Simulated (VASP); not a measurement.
**CaCo2As2: structure and properties in VASP**

Aim: relax CaCo2As2 with r2SCAN, compute its properties on that cell and hold them against experiment. The steps: magnetic order: ferromagnetic, magnetic order: antiferromagnetic within the cell, magnetic order: antiferromagnetic, q = (0, 0, 1/2), magnetic order: antiferromagnetic, q = (1/2, 1/2, 1/2), magnetic order: antiferromagnetic, q = (1/2, 0, 0), the orders side by side, full relaxation (r2SCAN), single point with fields (r2SCAN), band structure (r2SCAN), density of states (r2SCAN), vibrations at Γ (r2SCAN) and field gradients at the nuclei (r2SCAN). The start is a computed cell from the Materials Project.

Calculated with VASP 6.6.1; r2SCAN, spin-polarised from a ferromagnetic start; plane waves and PAW (Ca_sv, Co, As), in the first sound run; inputs show where later runs differ.

**Measured values to reproduce.**

“Crystallographic, Electronic, Thermal and Magnetic Properties of Single-Crystal SrCo2As2” (2013, arxiv:1306.5222) quotes from earlier work for CaCo2As2, ThCr2Si2-type collapsed tetragonal (bulk crystal): lattice constant c 10.2732 ± 0.0006 Å [literature value quoted in a comparison table; measurement temperature not stated].

## Step 1: Set-up

It takes space group I4/mmm (No. 139, tetragonal). The conventional cell has a = 4.009 Å, b = 4.009 Å, c = 10.094 Å, α = 90.00°, β = 90.00°, γ = 90.00°. Ca has 10 As at 3.15 to 3.67 Å and 8 Co at 3.22 Å nearest. Co has 4 As at 2.31 Å and 4 Co at 2.83 Å and 4 Ca at 3.22 Å nearest. Nearest to As lie 4 Co at 2.31 Å and 5 As at 2.76 to 3.64 Å and 5 Ca at 3.15 to 3.67 Å. Farther neighbours are not listed.

Coordinates:

```
Ca Co As
1.0
     0.00000   -4.00872    0.00000
    -4.00872    0.00000    0.00000
     2.00436   -2.00436   -5.04701
Ca Co As
1 2 2
Direct
  0.00000 0.00000 0.00000
  0.75000 0.75000 0.50000
  0.25000 0.25000 0.50000
  0.36348 0.63652 0.27303
  0.63652 0.36348 0.72697
```

## Step 2: Magnetic order: ferromagnetic

The properties of a magnet depend on its order, so a few collinear patterns are compared first on the cell as listed, beginning with all moments parallel. r2SCAN adds the kinetic-energy density, costs more than a GGA and is run with LASPH.

INCAR

```
SYSTEM = CaCo2As2
PREC = Accurate
ENCUT = 400
EDIFF = 1E-06
NELM = 100
ISMEAR = 1
SIGMA = 0.2
LREAL = .FALSE.
ALGO = Normal
METAGGA = R2SCAN
LASPH = .TRUE.
NBANDS = 30
ISPIN = 2
MAGMOM = 0 2 2 0 0
LMAXMIX = 4
LORBIT = 11
LWAVE = .FALSE.
LCHARG = .FALSE.
KPAR = 8
ISIF = 2
```

POSCAR

```
CaCo2As2
1.0
    0.0000000000     -4.0087228188      0.0000000000
   -4.0087228188      0.0000000000      0.0000000000
    2.0043614094     -2.0043614094     -5.0470084001
Ca Co As
1 2 2
Direct
    0.0000000000      0.0000000000      0.0000000000
    0.7500000000      0.7500000000      0.5000000000
    0.2500000000      0.2500000000      0.5000000000
    0.3634838400      0.6365161600      0.2730323200
    0.6365161600      0.3634838400      0.7269676800
```

KPOINTS

```
Automatic mesh
0
Gamma
6 6 6
0 0 0
```

PAW data sets: Ca_sv, Co and As (PBE family, release 64).

On the command line:

```console
> mpirun -np 8 vasp_std
```

Log:

```text
[banner, memory and clock lines left out]
running    8 mpi-ranks, on    1 nodes
 distrk:  each k-point on    1 cores,    8 groups
 distr:  one band on    1 cores,    1 groups

 POSCAR found type information on POSCAR CaCoAs
 POSCAR found :  3 types and       5 ions
|                                                                             |
|           W    W    AA    RRRRR   N    N  II  N    N   GGGG   !!!           |
|           W    W   A  A   R    R  NN   N  II  NN   N  G    G  !!!           |
|           W    W  A    A  R    R  N N  N  II  N N  N  G       !!!           |
|           W WW W  AAAAAA  RRRRR   N  N N  II  N  N N  G  GGG   !            |
|           WW  WW  A    A  R   R   N   NN  II  N   NN  G    G                |
|           W    W  A    A  R    R  N    N  II  N    N   GGGG   !!!           |
|                                                                             |
|     For optimal performance we recommend to set                             |
|       NCORE = 2 up to number-of-cores-per-socket                            |
|     NCORE specifies how many cores store one orbital (NPAR=cpu/NCORE).      |
|     This setting can greatly improve the performance of VASP for DFT.       |
|     The default, NCORE=1 might be grossly inefficient on modern             |
|     multi-core architectures or massively parallel machines. Do your        |
|     Unfortunately you need to use the default for GW and RPA                |
|     calculations (for HF NCORE is supported but not extensively tested      |
|     yet).                                                                   |
|                                                                             |

|                                                                             |
|               ----> ADVICE to this user running VASP <----                  |
|                                                                             |
|     You enforced a specific xc type in the INCAR file but a different       |
|     [... a line on the potential file left out ...]
|     I HOPE YOU KNOW WHAT YOU ARE DOING!                                     |
|                                                                             |

 LDA part: xc-table for (None), standard interpolation
 POSCAR, INCAR and KPOINTS ok, starting setup
 FFT: planning ... GRIDC
 FFT: planning ... GRID_SOFT
 FFT: planning ... GRID
 WAVECAR not read
 entering main loop
       N       E                     dE             d eps       ncg     rms          rms(c)
DAV:   1     0.218835697037E+03    0.21884E+03   -0.14751E+04  3600   0.114E+03
DAV:   2    -0.568790453143E+02   -0.27571E+03   -0.26311E+03  3720   0.303E+02
DAV:   3    -0.739698800789E+02   -0.17091E+02   -0.16372E+02  4286   0.861E+01
DAV:   4    -0.748548872417E+02   -0.88501E+00   -0.87079E+00  6372   0.161E+01
DAV:   5    -0.748658279188E+02   -0.10941E-01   -0.10932E-01  4426   0.160E+00    0.205E+01
DAV:   6    -0.807132725902E+02   -0.58474E+01   -0.90648E+01  4456   0.126E+02    0.398E+01
DAV:   7    -0.659460283575E+02    0.14767E+02   -0.31055E+01  4528   0.780E+01    0.759E+00
DAV:   8    -0.659232491795E+02    0.22779E-01   -0.49669E+00  5314   0.202E+01    0.339E+00
DAV:   9    -0.659729628168E+02   -0.49714E-01   -0.38397E-01  5020   0.454E+00    0.132E+00
DAV:  10    -0.659698855169E+02    0.30773E-02   -0.43839E-02  5112   0.165E+00    0.511E-01
DAV:  11    -0.659707306138E+02   -0.84510E-03   -0.63702E-03  5248   0.769E-01    0.273E-01
DAV:  12    -0.659711631845E+02   -0.43257E-03   -0.12883E-03  5022   0.256E-01    0.109E-01
DAV:  13    -0.659712487216E+02   -0.85537E-04   -0.18869E-04  4894   0.962E-02    0.459E-02
DAV:  14    -0.659712570879E+02   -0.83663E-05   -0.38175E-05  5562   0.469E-02    0.181E-02
DAV:  15    -0.659712619612E+02   -0.48733E-05   -0.90949E-06  4382   0.186E-02    0.646E-03
DAV:  16    -0.659712634838E+02   -0.15226E-05   -0.10573E-06  2806   0.886E-03    0.281E-03
DAV:  17    -0.659712641474E+02   -0.66361E-06   -0.37638E-07  2130   0.403E-03
   1 F= -.65971264E+02 E0= -.65969231E+02  d E =-.609977E-02  mag=     1.5387
```

Run time: 32 s. Hardware: 8 MPI ranks of Intel Xeon 6975P-C (Granite Rapids), shared host; peak memory 2.2 GiB.

Lines that name or quote the potential files are left out of all logs, and their timing lines are given in words.

OUTCAR, selected parts (step 2):

```text
ion  position               nearest neighbor table
   1  0.000  0.000  0.000-
   2  0.750  0.750  0.500-   4 2.31   5 2.31   4 2.31   5 2.31   3 2.83   3 2.83   3 2.83   3 2.83

  LATTYP: Found a body centered tetragonal cell.
 ALAT       =     4.0087228188
 C/A-ratio  =     2.5180131569

 Subroutine GETGRP returns: Found 16 space group operations
 (whereof 16 operations were pure point group operations)

The static configuration has the point symmetry D_4h.

 Found     30 irreducible k-points:

   k-points           NKPTS =     30   k-points in BZ     NKDIM =     30   number of bands    NBANDS=     30

   dimension x,y,z NGX =    28 NGY =   28 NGZ =   40
   dimension x,y,z NGXF=    56 NGYF=   56 NGZF=   80

   ENCUT  =  400.0 eV  29.40 Ry    5.42 a.u.   6.54  6.54  9.44*2*pi/ulx,y,z

   NELECT =      38.0000    total number of electrons

 k-points in reciprocal lattice and weights: Automatic mesh
   0.00000000  0.00000000  0.00000000       0.005
   0.16666667  0.00000000  0.00000000       0.037
   0.33333333  0.00000000  0.00000000       0.037
   0.50000000  0.00000000  0.00000000       0.019
   0.16666667  0.16666667  0.00000000       0.019
   0.33333333  0.16666667  0.00000000       0.074
   0.50000000  0.16666667 -0.00000000       0.074
  -0.33333333  0.16666667  0.00000000       0.074
  -0.16666667  0.16666667 -0.00000000       0.037
[...]
-0.16666667  0.16666667  0.33333333       0.019
   0.00000000  0.00000000  0.50000000       0.005

 average (electrostatic) potential at core
       1 -46.5094       2 -85.9125       3 -85.9125       4 -52.2758       5 -52.2758

 E-fermi :   7.2291

 spin component 1
 k-point     1 :       0.0000    0.0000    0.0000
  band No.  band energies     occupation
    ...
     15       5.6040      1.00000
     16       5.7926      1.00000
     17       5.8773      1.00000
     18       6.0636      1.00000
     19       6.0636      1.00000
     20       8.1191     -0.00000
     21       8.5015     -0.00000
     22       8.5015     -0.00000
     23      10.4967     -0.00000
     24      10.8980     -0.00000
    ...

 k-point     2 :       0.1667    0.0000    0.0000
  band No.  band energies     occupation
    ...
     15       5.5422      1.00000
     16       5.5950      1.00000
     17       5.7339      1.00000
     18       5.8801      1.00000
     19       6.4629      1.00000
     20       7.3012      0.21579
     21       8.2519     -0.00000
     22       9.2774     -0.00000
     23      10.5293     -0.00000
     24      11.4852      0.00000
    ...

 k-point     3 :       0.3333    0.0000    0.0000
  band No.  band energies     occupation
    ...
     16       5.3660      1.00000
     17       5.4716      1.00000
     18       5.9038      1.00000
     19       7.0135      1.03142
     20       7.1725      0.72916
     21       8.1182     -0.00000
     22       9.6900     -0.00000
     23      10.2873     -0.00000
     24      10.7679     -0.00000
     25      11.4747      0.00000
    ...

 k-point     4 :       0.5000    0.0000    0.0000
  band No.  band energies     occupation
    ...
     15       5.0651      1.00000
     16       5.1063      1.00000
     17       5.4099      1.00000
     18       5.9276      1.00000
     19       7.1351      0.85303
     20       7.9335     -0.00000
     21       8.4158     -0.00000
     22       8.4452     -0.00000
     23      10.3379     -0.00000
     24      10.6935     -0.00000
    ...

 k-point     5 :       0.1667    0.1667    0.0000
  band No.  band energies     occupation
    ...
     16       5.5424      1.00000
     17       5.6448      1.00000
     18       5.8232      1.00000
     19       6.3070      1.00000
     20       6.9985      1.03458
     21       7.5304     -0.02736
     22      10.3338     -0.00000
     23      10.7292     -0.00000
     24      11.0592     -0.00000
     25      11.8796      0.00000
    ...

 k-point     6 :       0.3333    0.1667    0.0000
  band No.  band energies     occupation
    ...
     16       5.4023      1.00000
     17       5.4355      1.00000
     18       5.7746      1.00000
     19       6.6097      1.00005
     20       6.7386      1.00143
     21       7.2859      0.26985
     22       9.9976     -0.00000
     23      10.9249     -0.00000
     24      10.9949     -0.00000
     25      11.7545      0.00000
    ...

  Total       -0.1715168     -0.1715168      0.0752388      0.0000000     -0.0000000      0.0000000
  in kB       -3.3882172     -3.3882172      1.4862998      0.0000000     -0.0000000      0.0000000
  external PRESSURE =      -1.7633782 kB  Pullay stress =       0.0000000 kB

  energy-cutoff  :      400.00
  volume of cell :       81.10
      direct lattice vectors                 reciprocal lattice vectors
     0.000000000 -4.008722819  0.000000000     0.000000000 -0.249456010  0.099068589
    -4.008722819  0.000000000  0.000000000    -0.249456010  0.000000000 -0.099068589
     2.004361409 -2.004361409 -5.047008400     0.000000000  0.000000000 -0.198137178

 POSITION                                       TOTAL-FORCE (eV/Angst)
 -----------------------------------------------------------------------------------
      0.00000      0.00000      0.00000         0.000000      0.000000      0.000000
     -2.00436     -4.00872     -2.52350        -0.000000     -0.000000      0.000000
      0.00000     -2.00436     -2.52350        -0.000000      0.000000      0.000000
     -2.00436     -2.00436     -1.37800        -0.000000      0.000000      0.054295
      0.00000     -4.00872     -3.66901         0.000000     -0.000000     -0.054295
 -----------------------------------------------------------------------------------
    total drift:                               -0.000000     -0.000000      0.000000

  FREE ENERGIE OF THE ION-ELECTRON SYSTEM (eV)
  ---------------------------------------------------
  free  energy   TOTEN  =       -65.9712641474 eV

  energy  without entropy=      -65.9651643811  energy(sigma->0) =      -65.96923089

 total charge
# of ion       s       p       d       tot
------------------------------------------
    1        2.026   5.853   0.268   8.147
    2        0.433   0.522   7.488   8.443
    3        0.433   0.522   7.488   8.443
    4        1.204   1.593   0.102   2.899
    5        1.204   1.593   0.102   2.899
--------------------------------------------------
tot          5.299  10.083  15.449  30.831

 magnetization (x)
# of ion       s       p       d       tot
------------------------------------------
    1       -0.002  -0.000   0.004   0.002
    2        0.011  -0.004   0.798   0.805
    3        0.011  -0.004   0.798   0.805
    4        0.005   0.002  -0.007   0.000
    5        0.005   0.002  -0.007   0.000
--------------------------------------------------
tot          0.032  -0.004   1.584   1.613

[... 6 further parts left out ...]
```

The k-mesh is coarse for a metal. The PAW data sets were made with PBE, which is usual practice but a small mismatch for other functionals.

This step gave:

- SCF cycles: 17
- electrons: 38
- bands: 30
- irreducible k-points: 30
- symmetry operations: 16
- free energy (TOTEN): -65.9713 eV
- energy at zero smearing: -65.9692 eV
- Fermi energy: 7.229 eV
- pressure: -0.1763 GPa
- moment of the cell, from the last line of the log: 1.539 μB
- metallic: yes

Spin moment in the PAW sphere by atom:

| atom | spin moment in the PAW sphere (μB) |
| --- | --- |
| Ca1 | 0.002 |
| Co2 | 0.805 |
| Co3 | 0.805 |
| As4 | 0.000 |
| As5 | 0.000 |

Force by atom:

```
atom  x (eV/Å)  y (eV/Å)  z (eV/Å)    size
 Ca1    0.0000    0.0000    0.0000  0.0000
 Co2    0.0000    0.0000    0.0000  0.0000
 Co3    0.0000    0.0000    0.0000  0.0000
 As4    0.0000    0.0000    0.0543  0.0543
 As5    0.0000    0.0000   -0.0543  0.0543
```

The run ends ferromagnetic with a largest moment of 0.81 μB, and the mesh shows no gap.

[end of part 1 of 8]

[Lines on the potential files, build, host, timing and source positions are cut from VASP's logs without a mark.]

[Logs are printed without paths, hosts, clocks, repeated set-up lines and the standing remarks that a program may print on its own settings, such as how far it seeks lower states.]

[Hosts, paths, dates, database ids (printed as entryN), source tags and the programs' standing remarks are cut or masked in the printed files.]

[A measured line is paired with the nearest computed mode of its activity, which favours agreement.]

[In band tables of VASP the shares of atoms and orbitals are scaled to a sum of 1 inside the atoms' spheres.]
